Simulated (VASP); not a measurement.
# Na3Hg (R-3m) in VASP: a series of runs

Aim: see how the results for Na3Hg move with the level of theory and the settings. Levels: LDA, PBEsol, BLYP. Tasks: single point.

All numbers are computed with VASP 6.6.1; they aren't measurements. Logs are shortened: lines on timing, memory, paths and dates and some standing lists are left out, and cuts for length are marked.

### 1 The cell of the first run

It takes space group R-3m (No. 166, trigonal). The conventional cell has a = 5.376 Å, b = 5.376 Å, c = 13.203 Å, α = 90.00°, β = 90.00°, γ = 120.00°. Within 4.3 Å of Na (site symmetry -3m) lie 8 Na at 3.29 to 3.30 Å and 6 Hg at 3.80 Å. Na (site symmetry 3m) has 4 Hg at 3.29 to 3.31 Å and 10 Na at 3.29 to 3.81 Å within 4.3 Å. Within 4.3 Å of Hg (site symmetry -3m) lie 14 Na at 3.29 to 3.80 Å.

### 2 Single point, LDA

The input, INCAR:

```
SYSTEM = Na3Hg
PREC = Accurate
ENCUT = 500
EDIFF = 1E-6
ISMEAR = 1
SIGMA = 0.05
LREAL = .False.
LASPH = .True.
NELM = 120
ALGO = Normal
ISIF = 2
LWAVE = .False.
LCHARG = .False.
NBANDS = 24
GGA_COMPAT = .False.
```

The input, KPOINTS:

```
regular mesh
0
Gamma
  5 5 5
  0 0 0
```

The input, POSCAR:

```
Na3Hg
1.0
    2.6879190000      1.5518710000      4.4008640000
   -2.6879190000      1.5518710000      4.4008640000
    0.0000000000     -3.1037410000      4.4008640000
Na Hg
3 1
Direct
    0.5000000000      0.5000000000      0.5000000000
    0.2503660000      0.2503660000      0.2503660000
    0.7496340000      0.7496340000      0.7496340000
    0.0000000000      0.0000000000      0.0000000000
```

Potentials or basis: VASP PAW LDA potentials, release 64 (Na_pv, Hg).

Launch:

```bash
$ cat potpaw_LDA.64/Na_pv/POTCAR potpaw_LDA.64/Hg/POTCAR > POTCAR
$ mpirun -np 1 vasp_std > vasp.out
```

OUTCAR:

```text
SYSTEM = Na3Hg
   PREC = Accurate
   ENCUT = 500
   EDIFF = 1E-6
   ISMEAR = 1
   LREAL = .False.
   LASPH = .True.
   NELM = 120
   ISIF = 2

 ion  position               nearest neighbor table
   1  0.500  0.500  0.500-
   2  0.250  0.250  0.250-   4 3.29   4 3.29   4 3.29   4 3.31
   3  0.750  0.750  0.750-   4 3.29   4 3.29   4 3.29   4 3.31
   4  0.000  0.000  0.000-   3 3.29   2 3.29   3 3.29   3 3.29   2 3.29   2 3.29   3 3.31   2 3.31

  LATTYP: Found a trigonal (rhomboedric) cell.
 ALAT       =     5.3852405794
 COS(alpha) =     0.5017444663

  Lattice vectors:

 A1 = (   2.6879190000,   1.5518710000,   4.4008640000)
 A2 = (  -2.6879190000,   1.5518710000,   4.4008640000)
 A3 = (   0.0000000000,  -3.1037410000,   4.4008640000)

Analysis of symmetry for initial positions (statically):
=====================================================================
 Subroutine PRICEL returns:
 Original cell was already a primitive cell.

 Routine SETGRP: Setting up the symmetry group for a
 trigonal (rhombohedral) supercell.

 Subroutine GETGRP returns: Found 12 space group operations
 (whereof 12 operations were pure point group operations)
 out of a pool of 12 trial point group operations.

The static configuration has the point symmetry D_3d.

Analysis of symmetry for dynamics (positions and initial velocities):
=====================================================================
 Subroutine PRICEL returns:
 Original cell was already a primitive cell.

 Routine SETGRP: Setting up the symmetry group for a
 trigonal (rhombohedral) supercell.

 Subroutine GETGRP returns: Found 12 space group operations
 (whereof 12 operations were pure point group operations)
 out of a pool of 12 trial point group operations.

The dynamic configuration has the point symmetry D_3d.

 Subroutine INISYM returns: Found 12 space group operations
 (whereof 12 operations are pure point group operations),
 and found     1 'primitive' translations

----------------------------------------------------------------------------------------

                                     Primitive cell

  volume of cell :     110.1440

  direct lattice vectors                    reciprocal lattice vectors
     2.687919000  1.551871000  4.400864000     0.186017510  0.107397266  0.075742695
    -2.687919000  1.551871000  4.400864000    -0.186017510  0.107397266  0.075742695
     0.000000000 -3.103741000  4.400864000     0.000000000 -0.214794532  0.075742719

  length of vectors
     5.385240579  5.385240579  5.385240212     0.227757860  0.227757860  0.227757877

  position of ions in fractional coordinates (direct lattice)
     0.500000000  0.500000000  0.500000000
     0.250366000  0.250366000  0.250366000
     0.749634000  0.749634000  0.749634000
     0.000000000  0.000000000  0.000000000

  ion indices of the primitive-cell ions
   primitive index   ion index
                 1           1
                 2           2
                 3           3
                 4           4

----------------------------------------------------------------------------------------

 KPOINTS: regular mesh

Automatic generation of k-mesh.
 Grid dimensions read from file:
 generate k-points for:    5    5    5

 Generating k-lattice:

  Cartesian coordinates                     Fractional coordinates (reciprocal lattice)
     0.037203502  0.021479453  0.015148539     0.200000000  0.000000000  0.000000000
    -0.037203502  0.021479453  0.015148539     0.000000000  0.200000000  0.000000000
     0.000000000 -0.042958906  0.015148544     0.000000000  0.000000000  0.200000000

  Length of vectors
     0.045551572  0.045551572  0.045551575

  Shift w.r.t. Gamma in fractional coordinates (k-lattice)
     0.000000000  0.000000000  0.000000000

 Subroutine IBZKPT returns following result:
 ===========================================

 Found     19 irreducible k-points:

 Following reciprocal coordinates:
            Coordinates               Weight
  0.000000  0.000000  0.000000      1.000000
  0.200000  0.000000  0.000000      6.000000
  0.400000  0.000000  0.000000      6.000000
  0.200000  0.200000 -0.000000      6.000000
  0.400000  0.200000 -0.000000     12.000000
 -0.400000  0.200000  0.000000     12.000000
[... 11 lines left out ...]
  0.400000  0.400000  0.400000      2.000000
 -0.400000  0.400000  0.400000      6.000000
   k-points           NKPTS =     19   k-points in BZ     NKDIM =     19   number of bands    NBANDS=     24
   number of dos      NEDOS =    301   number of ions     NIONS =      4
   total plane-waves  NPLWV =  64000
   dimension x,y,z NGX =    40 NGY =   40 NGZ =   40
   dimension x,y,z NGXF=    80 NGYF=   80 NGZF=   80
   ions per type =               3   1
   NGX,Y,Z   is equivalent  to a cutoff of  12.35, 12.35, 12.35 a.u.
   NGXF,Y,Z  is equivalent  to a cutoff of  24.70, 24.70, 24.70 a.u.
 SYSTEM =  Na3Hg
   PREC   = accura    normal or accurate (medium, high low for compatibility)
   ISTART =      0    job   : 0-new  1-cont  2-samecut
   ICHARG =      2    charge: 1-file 2-atom 10-const
   ISPIN  =      1    spin polarized calculation?
   LNONCOLLINEAR =      F non collinear calculations
   LSORBIT =      F    spin-orbit coupling
   LASPH  =      T    aspherical Exc in radial PAW
   ENCUT  =  500.0 eV  36.75 Ry    6.06 a.u.   9.82  9.82  9.82*2*pi/ulx,y,z
   NELM   =    120;   NELMIN=  2; NELMDL= -5     # of ELM steps
   EDIFF  = 0.1E-05   stopping-criterion for ELM
   LREAL  =      F    real-space projection
   EDIFFG = 0.1E-04   stopping-criterion for IOM
   NSW    =      0    number of steps for IOM
   IBRION =     -1    ionic relax: 0-MD 1-quasi-New 2-CG
   NFREE  =      0    steps in history (QN), initial steepest desc. (CG)
   ISIF   =      2    stress and relaxation
   ISYM   =      2    0-nonsym 1-usesym 2-fastsym
   POTIM  = 0.5000    time-step for ionic-motion
   TEBEG  =    0.0;   TEEND  =   0.0 temperature during run
   PSTRESS=    0.0 pullay stress
   NELECT =      33.0000    total number of electrons
   NUPDOWN=      -1.0000    fix difference up-down
   EMIN   =  10.00;   EMAX   =-10.00  energy-range for DOS
   EFERMI =   0.00;   METHOD = LEGACY
   ISMEAR =     1;   SIGMA  =   0.05  broadening in eV -4-tet -1-fermi 0-gaus
   EFERMI_NEDOS =   21; number of points for ismear=-14 and -15
   IALGO  =     38    algorithm
   IMIX   =      4    mixing-type and parameters
     AMIX     =   0.40;   BMIX     =  1.00
     AMIX_MAG =   1.60;   BMIX_MAG =  1.00
  volume/ion in A,a.u.               =      27.54       185.82
  Fermi-wavevector in a.u.,A,eV,Ry     =   1.095450  2.070100 16.327133  1.200010
  Thomas-Fermi vector in A             =   2.231774
   LORBIT       =      0    0 simple, 1 ext, 2 COOP (PROOUT), +10 PAW based schemes
   GGA     = CA    functional components
   LHFCALC =     F    Hartree Fock is set to
   AEXX    =    0.0000 exact exchange contribution
   IVDW    =     0    specifies the selected vdW correction
   LEPSILON=     F    determine dielectric tensor
   LRPA    =     F    only Hartree local field effects (RPA)
 non-spin polarized calculation
 Methfessel and Paxton  Order N= 1 SIGMA  =   0.05
  energy-cutoff  :      500.00
  volume of cell :      110.14
 maximum number of plane-waves:      2815
   NGX = 19   NGY = 19   NGZ = 19

 number of electron      32.9999994 magnetization

 Free energy of the ion-electron system (eV)
  ---------------------------------------------------
  ext. energy  EPLUGINS =         0.00000000
  ---------------------------------------------------
  free energy    TOTEN  =        -5.87971048 eV

  energy without entropy =       -5.87822242  energy(sigma->0) =       -5.87921446

 E-fermi :   1.1301     XC(G=0):  -8.2930

 val. band max:        1.0713163941   @ k =  -0.4000   0.4000   0.4000
 cond. band min:       1.1400367571   @ k =  -0.2000   0.4000   0.2000
 fundamental gap:      0.0687203630
 Fermi energy:         1.1300857088

 k-point     1 :       0.0000    0.0000    0.0000
  band No.  band energies     occupation
      1     -23.7855      2.00000
      2     -23.7855      2.00000
      3     -23.7855      2.00000
      4     -23.3959      2.00000
      5     -23.3959      2.00000
      6     -23.3959      2.00000
[... 16 lines left out ...]
     23       6.7722      0.00000
     24       6.7723      0.00000

 k-point     2 :       0.2000    0.0000    0.0000
  band No.  band energies     occupation
      1     -23.7858      2.00000
      2     -23.7858      2.00000
      3     -23.7857      2.00000
      4     -23.3944      2.00000
      5     -23.3944      2.00000
      6     -23.3938      2.00000
[... 16 lines left out ...]
     23       6.0577      0.00000
     24       6.1366      0.00000

 k-point     3 :       0.4000    0.0000    0.0000
  band No.  band energies     occupation
      1     -23.7863      2.00000
      2     -23.7863      2.00000
      3     -23.7859      2.00000
      4     -23.3906      2.00000
      5     -23.3905      2.00000
      6     -23.3903      2.00000
[... 16 lines left out ...]
     23       7.5487      0.00000
     24       7.5753      0.00000

 k-point     4 :       0.2000    0.2000   -0.0000
  band No.  band energies     occupation
      1     -23.7862      2.00000
      2     -23.7862      2.00000
      3     -23.7853      2.00000
      4     -23.3955      2.00000
      5     -23.3955      2.00000
      6     -23.3901      2.00000
[... 16 lines left out ...]
     23       6.7331      0.00000
     24       7.2677      0.00000

 k-point     5 :       0.4000    0.2000   -0.0000
  band No.  band energies     occupation
      1     -23.7867      2.00000
      2     -23.7865      2.00000
      3     -23.7854      2.00000
      4     -23.3942      2.00000
      5     -23.3937      2.00000
      6     -23.3928      2.00000
[... 316 lines left out ...]
 k-point    17 :      -0.4000   -0.4000    0.2000
  band No.  band energies     occupation
      1     -23.7872      2.00000
      2     -23.7871      2.00000
      3     -23.7851      2.00000
      4     -23.3993      2.00000
      5     -23.3940      2.00000
      6     -23.3932      2.00000
[... 16 lines left out ...]
     23       7.8236      0.00000
     24       8.7872      0.00000

 k-point    18 :       0.4000    0.4000    0.4000
  band No.  band energies     occupation
      1     -23.7863      2.00000
      2     -23.7863      2.00000
      3     -23.7859      2.00000
      4     -23.3905      2.00000
      5     -23.3905      2.00000
      6     -23.3904      2.00000
[... 16 lines left out ...]
     23       7.5562      0.00000
     24       7.5562      0.00000

 k-point    19 :      -0.4000    0.4000    0.4000
  band No.  band energies     occupation
      1     -23.7866      2.00000
      2     -23.7864      2.00000
      3     -23.7859      2.00000
      4     -23.3956      2.00000
      5     -23.3919      2.00000
      6     -23.3899      2.00000
[... 16 lines left out ...]
     23       7.2878      0.00000
     24       7.3261      0.00000

------------------------ aborting loop because EDIFF is reached ----------------------------------------

  FORCE on cell =-STRESS in cart. coord.  units (eV):
  Direction    XX          YY          ZZ          XY          YZ          ZX
  --------------------------------------------------------------------------------------
  -------------------------------------------------------------------------------------
  Total       -0.8909392     -0.8909391     -0.9174181     -0.0000000     -0.0000001      0.0000000
  in kB      -12.9597831    -12.9597816    -13.3449506     -0.0000000     -0.0000010      0.0000000
  external PRESSURE =     -13.0881718 kB  Pullay stress =       0.0000000 kB

 VOLUME and BASIS-vectors are now :
 -----------------------------------------------------------------------------
  energy-cutoff  :      500.00
  volume of cell :      110.14
      direct lattice vectors                 reciprocal lattice vectors
     2.687919000  1.551871000  4.400864000     0.186017510  0.107397266  0.075742695
    -2.687919000  1.551871000  4.400864000    -0.186017510  0.107397266  0.075742695
     0.000000000 -3.103741000  4.400864000     0.000000000 -0.214794532  0.075742719

 POSITION                                       TOTAL-FORCE (eV/Angst)
 -----------------------------------------------------------------------------------
      0.00000      0.00000      6.60130         0.000000      0.000000     -0.000000
      0.00000      0.00000      3.30548        -0.000000     -0.000000     -0.004759
      0.00000      0.00000      9.89711        -0.000000      0.000000      0.004759
      0.00000      0.00000      0.00000        -0.000000      0.000000      0.000000
 -----------------------------------------------------------------------------------
    total drift:                                0.000000      0.000000     -0.000000

  FREE ENERGIE OF THE ION-ELECTRON SYSTEM (eV)
  ---------------------------------------------------
  free  energy   TOTEN  =        -5.8797104754 eV

  energy  without entropy=       -5.8782224206  energy(sigma->0) =       -5.87921446
```

Run time: 61 s. Hardware: 1 thread of Intel Xeon 8259CL, shared host; peak memory 0.21 GiB.

What came out:

```yaml
Free_energy: -5.8797 eV
Pressure: -1.3 GPa
Largest_force: 0.005 eV/Å
Band_gap_on_the_k_mesh: zero (an odd number of electrons rules out a gap without spin polarisation)
```

Forces in eV/Å, atoms in the order of the input:
```
Na   0.000  0.000  0.000
Na   0.000  0.000 -0.005
Na   0.000  0.000  0.005
Hg   0.000  0.000  0.000
```

Caveat: spin-orbit coupling is left out, which moves the levels of the heavy elements.

### 3 Single point, PBEsol

The input, INCAR:

```
ALGO = Normal
EDIFF = 1E-6
ENCUT = 500
GGA = PS
GGA_COMPAT = False
ISIF = 2
ISMEAR = 1
LASPH = True
LCHARG = True
LELF = True
LREAL = False
LVHAR = True
LWAVE = False
NBANDS = 24
NELM = 120
PREC = Accurate
SIGMA = 0.05
```

The input, KPOINTS:

```
k-points
0
Gamma
  5 5 5
```

POSCAR is that of step 2.

Potentials or basis: VASP PAW PBE potentials, release 64 (Na_pv, Hg).

Launch:

```bash
$ cat potpaw_PBE.64/Na_pv/POTCAR potpaw_PBE.64/Hg/POTCAR > POTCAR
$ mpirun -np 1 vasp_std > vasp.out
```

It took 65 s on 1 thread of Intel Xeon 8259CL, shared host; peak memory 0.25 GiB.

The run converged. Its results:

```
Free energy            : -5.2620 eV
Pressure               : -0.1 GPa
Largest force          : 0.006 eV/Å
Band gap on the k mesh : zero (an odd number of electrons rules out a gap without spin polarisation)
```

Forces on the atoms (eV/Å):
```
Na   0.000  0.000  0.000
Na   0.000  0.000 -0.006
Na   0.000  0.000  0.006
Hg   0.000  0.000  0.000
```

Levels at points of the mesh, in eV from the Fermi level:
```
           k point  band 12  band 13  band 14  band 15  band 16  band 17  band 18  band 19  band 20  band 21
(0.00, 0.00, 0.00)    -6.94    -6.90    -6.90    -5.76     1.85     2.12     2.14     2.14     4.07     4.09
```

Caveat: the PAW data sets were made with another functional, which shifts forces and pressure a little; spin-orbit coupling is left out, which moves the levels of the heavy elements.

[end of part 1 of 2]

The gap in the log of VASP goes by the Fermi energy; the results here count the filled bands.